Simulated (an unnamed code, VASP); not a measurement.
# Cross-check of TaC between VASP and the unnamed code, part 2 of 2

One calculation is typed for both programs; each brings its own data sets. How far apart do they land? The cell is taken from a series of runs on this material, whose earlier steps may have relaxed, scaled, displaced or heated it; both programs get it as it stands.

VASP 6.6.1 and the unnamed code.

So far: Set-up; VASP: zone-centre phonons, PBEsol.

### Step 3. The unnamed code: zone-centre phonons, PBEsol

Level of this step: the unnamed code beside VASP: Kohn-Sham DFT, plane waves, PBEsol (unnamed code).

The unnamed code runs on its PAW soft_1 files.

The same cell, functional, mesh and smearing now go to the unnamed code, which takes its cutoff from its data sets.

Input file input.yaml:

```yaml
crystal:
  lattice:
    - [0.0, 2.2285624646, 2.1531685719]
    - [2.2285624646, 0.0, 2.1531685719]
    - [2.2285624646, 2.2285624646, 0.0]
  atoms:
    - { symbol: C, position: [0.5, 0.5, 0.5] }
    - { symbol: Ta, position: [0.0, 0.0, 0.0] }
kpoints:
  mp_grid: { grid: [16, 16, 16] }
hamiltonian:
  xc: pbesol
  pseudopotentials: { kind: paw, paw: { folder: soft_1 }, xc_functional: pbe }
scf:
  occupations: { method: methfessel_paxton, width: 0.2 }
output:
  eigenvalues: true
phonons:
  method: dfpt
```

The run is started by

```sh
> dft run input.yaml --threads 4 --pin off --max-ram 10240MiB --backend cpu --events-out ev --progress --plain --runs-dir out
```

Numbers of over 12 decimals in the logs are rounded to 6 here.

The program printed:

```text
zone centre: on kpoints.mp_grid the ground state, and the responses unless they are solved on pairs of k-points, stand on 621 of the mesh's 4096 k-points, reduced under 8 symmetry operations, with k and −k counted as one. Each operation leaves every solved displacement unchanged or reverses it
Engine: dft, x86_64-unknown-linux-gnu
Pseudopotentials: kind: paw
Pseudopotential: C, paw, valence charge 4, recommended cutoff 420 eV (normal), soft_1/C.paw
Pseudopotential: Ta, paw, valence charge 13, recommended cutoff 420 eV (normal), soft_1/Ta.paw
Functional definition: PBEsol
  exchange = pbesol_x
  correlation = pbesol_c
Crystal: 2 atoms, lattice volume = 21.387 Å³
Basis set: ecut = 420 eV, 411 PW (Γ), exchange–correlation on 48×48×48 points (8 copies of the dense FFT grid, shifted against one another)
Bands: 13, of which v1, the nominal top of the filled ones, is band 9 counted from 1 (8 counted from 0)
Symmetry: 16 space group operations
k-points: 621 of 4096 (irreducible under 8 space group operations)
Non-local potential: C, projectors of the file, l = 0: 2, l = 1: 2, l = 2: 1
Non-local potential: Ta, projectors of the file, l = 0: 3, l = 1: 2, l = 2: 2, l = 3: 1
PAW form: soft (Blöchl's): semilocal exchange-correlation on the pseudo side does not see the compensation charge
PAW frozen core: C, regenerated for the run's functional, and the local potential with it (the file was generated under x = pbe(κ = 0.804, μ = 0.219515), c = pbe(β = 0.066725))
PAW frozen core: Ta, regenerated for the run's functional, and the local potential with it (the file was generated under x = pbe(κ = 0.804, μ = 0.219515), c = pbe(β = 0.066725))
PAW one-centre angular grid: C, 110 points (default); XC on 64 Gauss nodes
PAW one-centre angular grid: Ta, 590 points (default); XC on 64 Gauss nodes
Initial density: superposition of atomic densities (chi_scale 0.1, normalization cell, long waves kept (reshape's long-wave potential 0.00 eV rms))
Initial wavefunctions: pseudopotential atomic-orbital guess
Functional: x = pbesol(κ = 0.804, μ = 0.123457), c = pbesol(β = 0.046)
SCF iter   1: F=—  HF=-10056.285476 eV  |F-HF|=—  |Δ(HF+E_count)|=         —  Δρ=1.07e-1  dr2=3.38e0  ethr=3.10e-3  ⟨swp⟩=5.0  Hψ=39555  notcnv=0
preconditioner: auto → none  [metal: Δε(μ)=0.033 eV  Ē_g=11.329 eV  σ=0.200 eV  W_gap=0.14  n_scr=8 (ndim 8)  ℏωp=24.1 eV  f_vac=0.000  D(μ)=0.59/eV (n_scr^D=0)  sad-step TF]
SCF iter   2: F=—  HF=-10055.841824 eV  |F-HF|=—  |Δ(HF+E_count)|=   4.44e-1  S|Δr|=    0.00e0  Δρ=7.41e-2  dr2=1.64e0  ethr=3.10e-3  ⟨swp⟩=5.0  Hψ=61804  notcnv=0  defer=1
automatic band count: the SCF goes on with 17 bands, as 13 were too few: they end inside the smearing window of the response
SCF iter   3: F=—  HF=-10055.408695 eV  |F-HF|=—  |Δ(HF+E_count)|=   4.33e-1  S|Δr|=    0.00e0  Δρ=5.39e-3  dr2=5.09e-3  ethr=3.10e-3  ⟨swp⟩=2.0  Hψ=18949  notcnv=0  defer=1779
SCF iter   4: F=—  HF=-10055.408295 eV  |F-HF|=—  |Δ(HF+E_count)|=   3.99e-4  S|Δr|=    0.00e0  Δρ=6.97e-4  dr2=6.39e-5  ethr=2.99e-5  ⟨swp⟩=2.2  Hψ=11684  notcnv=0  defer=1779
SCF iter   5: F=—  HF=-10055.408321 eV  |F-HF|=—  |Δ(HF+E_count)|=   2.60e-5  S|Δr|=    0.00e0  Δρ=8.37e-5  dr2=4.86e-7  ethr=3.76e-7  ⟨swp⟩=2.2  Hψ=13456  notcnv=0  defer=1779
SCF iter   6: F=—  HF=-10055.408322 eV  |F-HF|=—  |Δ(HF+E_count)|=   1.29e-7  S|Δr|=    0.00e0  Δρ=7.40e-6  dr2=2.39e-9  ethr=2.86e-9  ⟨swp⟩=2.4  Hψ=13983  notcnv=0  defer=1779
SCF iter   7: F=—  HF=-10055.408322 eV  |F-HF|=—  |Δ(HF+E_count)|=   1.45e-9  S|Δr|=    0.00e0  Δρ=5.34e-7  dr2=5.44e-11  ethr=1.41e-11  ⟨swp⟩=1.9  Hψ=11482  notcnv=0  defer=1779
SCF iter   8: F=-10055.408322 eV  HF=-10055.408322 eV  |F-HF|=5.46e-12  |Δ(HF+E_count)|=  3.64e-12  S|Δr|=    0.00e0  Δρ=5.50e-8  dr2=3.95e-13  ethr=1.00e-12  ⟨swp⟩=10.1  Hψ=47984  notcnv=0
SCF 1 converged in 8 iterations: F = -10055.408322 eV  dr2 = 3.95e-13
  greatest PAW one-centre occupation: 0.999 electrons in one spin orbital (limit 2), on the Ta atom at site 1 (counted from 0), in its partial waves of l = 0
DFPT response loops at Γ: preconditioner auto → Kerker (q_TF=auto, 2.626 Å⁻¹) (partly filled bands, converged f_vac=0.000); β = 1.00, the filter's whole step (`scf.mixing.beta` (0.50) is not read by the response loops under this deck's `scf.mixing.preconditioner`; to damp them name `kerker` or `kerker_dos`, under which they read `scf.mixing.beta`, and type it under 1.00, their step now; both keys bind the ground state too); Broyden in place of MSR1
SCF converged after 8 iterations
Stability not checked: this state was not tested for a lower state beside it, because cold or Methfessel-Paxton smearing, or corrected tetrahedra, fill the levels in a way that the test cannot read (fill_not_monotonic; see scf.lower_state_search)
Free energy (F): -10055.408322 eV
Harris-Foulkes:  -10055.408322 eV  (|F-HF|=5.46e-12)
Internal energy: -10055.408666 eV  (E = F + TS)
E sigma→0 (E₀):  -10055.408408 eV
Entropy (-TS):   0.000345 eV (0.172 meV/atom)
Fermi energy:    20.497886 eV
Step filling:    the computed levels leave a gap of 0.0000 eV = 0.0 smearing widths at the electron count; against every level under it full and every level over it empty, smearing changes F+E_penalty+E_count by +0.038 meV and its σ→0 estimate by -0.048 meV
--- Per-component energies (eV) ---
  E_band       = -56.164942
  E_kinetic    = 482.806137
  E_local      = -528.140464  (includes V_loc(G=0)·N_el)
  E_nonlocal   = 15.228120
  E_hartree    = 190.540508
  E_xc         = -367.735947
  E_vxc        = -294.168643  (∫ρ·V_xc dr)
  E_paw        = -8277.603939  (= ΣΔE_a)
  E_vpaw       = -112.971226  (= ΣTr[D̂ρ^β])
  E_aug_tail   = 0.000117  (compensation charges beyond the density's cutoff)
  E_ewald      = -1570.738011
  E_core_change = 0.234813  (= ΣΔE_core)
  E_smearing   = 0.000345  (= −TS)
  E_closure    = 0.000000  (closes the sum)
  Σ components = -10055.408322   (vs F -10055.408322, Δ=0.00e0)
--- Band table (eV; the first three rows and the last of 621) ---
  k-point 0: bands = [... 5 lower, 18.9387, 18.9387, 19.3530, 19.9164, 19.9164, 20.1454, 20.9344, 21.3316, ... 4 higher]
  k-point 1: bands = [... 5 lower, 18.4369, 18.6779, 18.9660, 19.5305, 19.6951, 20.3743, 21.8131, 22.2009, ... 4 higher]
  k-point 2: bands = [... 5 lower, 17.4044, 17.8122, 18.0502, 19.7071, 19.8517, 20.8000, 23.1872, 23.6128, ... 4 higher]
  k-point 620: bands = [... 5 lower, 15.6668, 16.1836, 18.5712, 18.5712, 23.2771, 24.8099, 24.8099, 27.9641, ... 4 higher]
--- Phonons (Γ-DFPT): 4 representative perturbations + reference, on 621 of 4096 k-points (Σ response iterations 12) ---
  k mesh reduced under 8 symmetry operations, with k and −k counted as one. Each operation leaves every solved displacement unchanged or reverses it
  ASR residual: 3.809e-5 → 0.000e0 eV/Å²; symmetrization residual: 3.253e-7 eV/Å²
  ASR residual per site (eV/Å²): 1.86e-5 3.81e-5
  Γ frequencies (cm⁻¹): 0.00 0.00 0.00 541.09 541.09 673.42
  non-analytic LO–TO correction: not included (Born effective charges unavailable; polar crystals: no LO–TO splitting at Γ)
```

Run time: 65 s. Hardware: 4 threads of Intel Xeon at 2.50GHz (Skylake/Cascade Lake), shared host; peak memory 0.83 GiB.

### Step 4. Differences

Known differences besides the potentials themselves: the data sets hold 17 valence electrons in the unnamed code (on its PAW soft_1 files) and 15 in VASP; the cutoff is 420 eV in the unnamed code and 600 eV in VASP; the unnamed code makes its cores anew for this functional, VASP keeps those of its PBE data sets. Total energies have different zeros and are not compared.

The two programs side by side:

```tsv
quantity	unnamed code	VASP	difference
optical mode 1 to 2 (cm⁻¹)	541.1	542.0	-0.17 %
optical mode 3 (cm⁻¹)	673.4	674.9	-0.23 %
```

Modes are paired by rising frequency, not by their patterns, so a pair may set unlike modes beside each other; they are those without the splitting of longitudinal modes.

### Step 5. Results

```yaml
r_m_s_difference_of_the_optical_zone_centre_modes_each_program_s_sorted_by_frequency_zone_centre_phonons_pbesol: 1.2 cm⁻¹
```

The r.m.s. difference of the optical zone-centre modes, each program's sorted by frequency is 1.2 cm⁻¹ (zone-centre phonons, PBEsol). The data sets hold unlike numbers of valence electrons (17 in the unnamed code and 15 in VASP), so part of the differences may come from the potentials. Such differences can come from data sets, numerical settings and the points named under the comparisons, not from the functional's error against experiment.

[Lines on the potential files, build, host, timing and source positions are cut from VASP's logs without a mark.]

[Logs are printed without paths, hosts, clocks, repeated set-up lines and the standing remarks that a program may print on its own settings, such as how far it seeks lower states.]

[Hosts, paths, dates, database ids (printed as entryN), source tags and the programs' standing remarks are cut or masked in the printed files.]

[VASP runs that did not converge can be left out without a line of their own.]
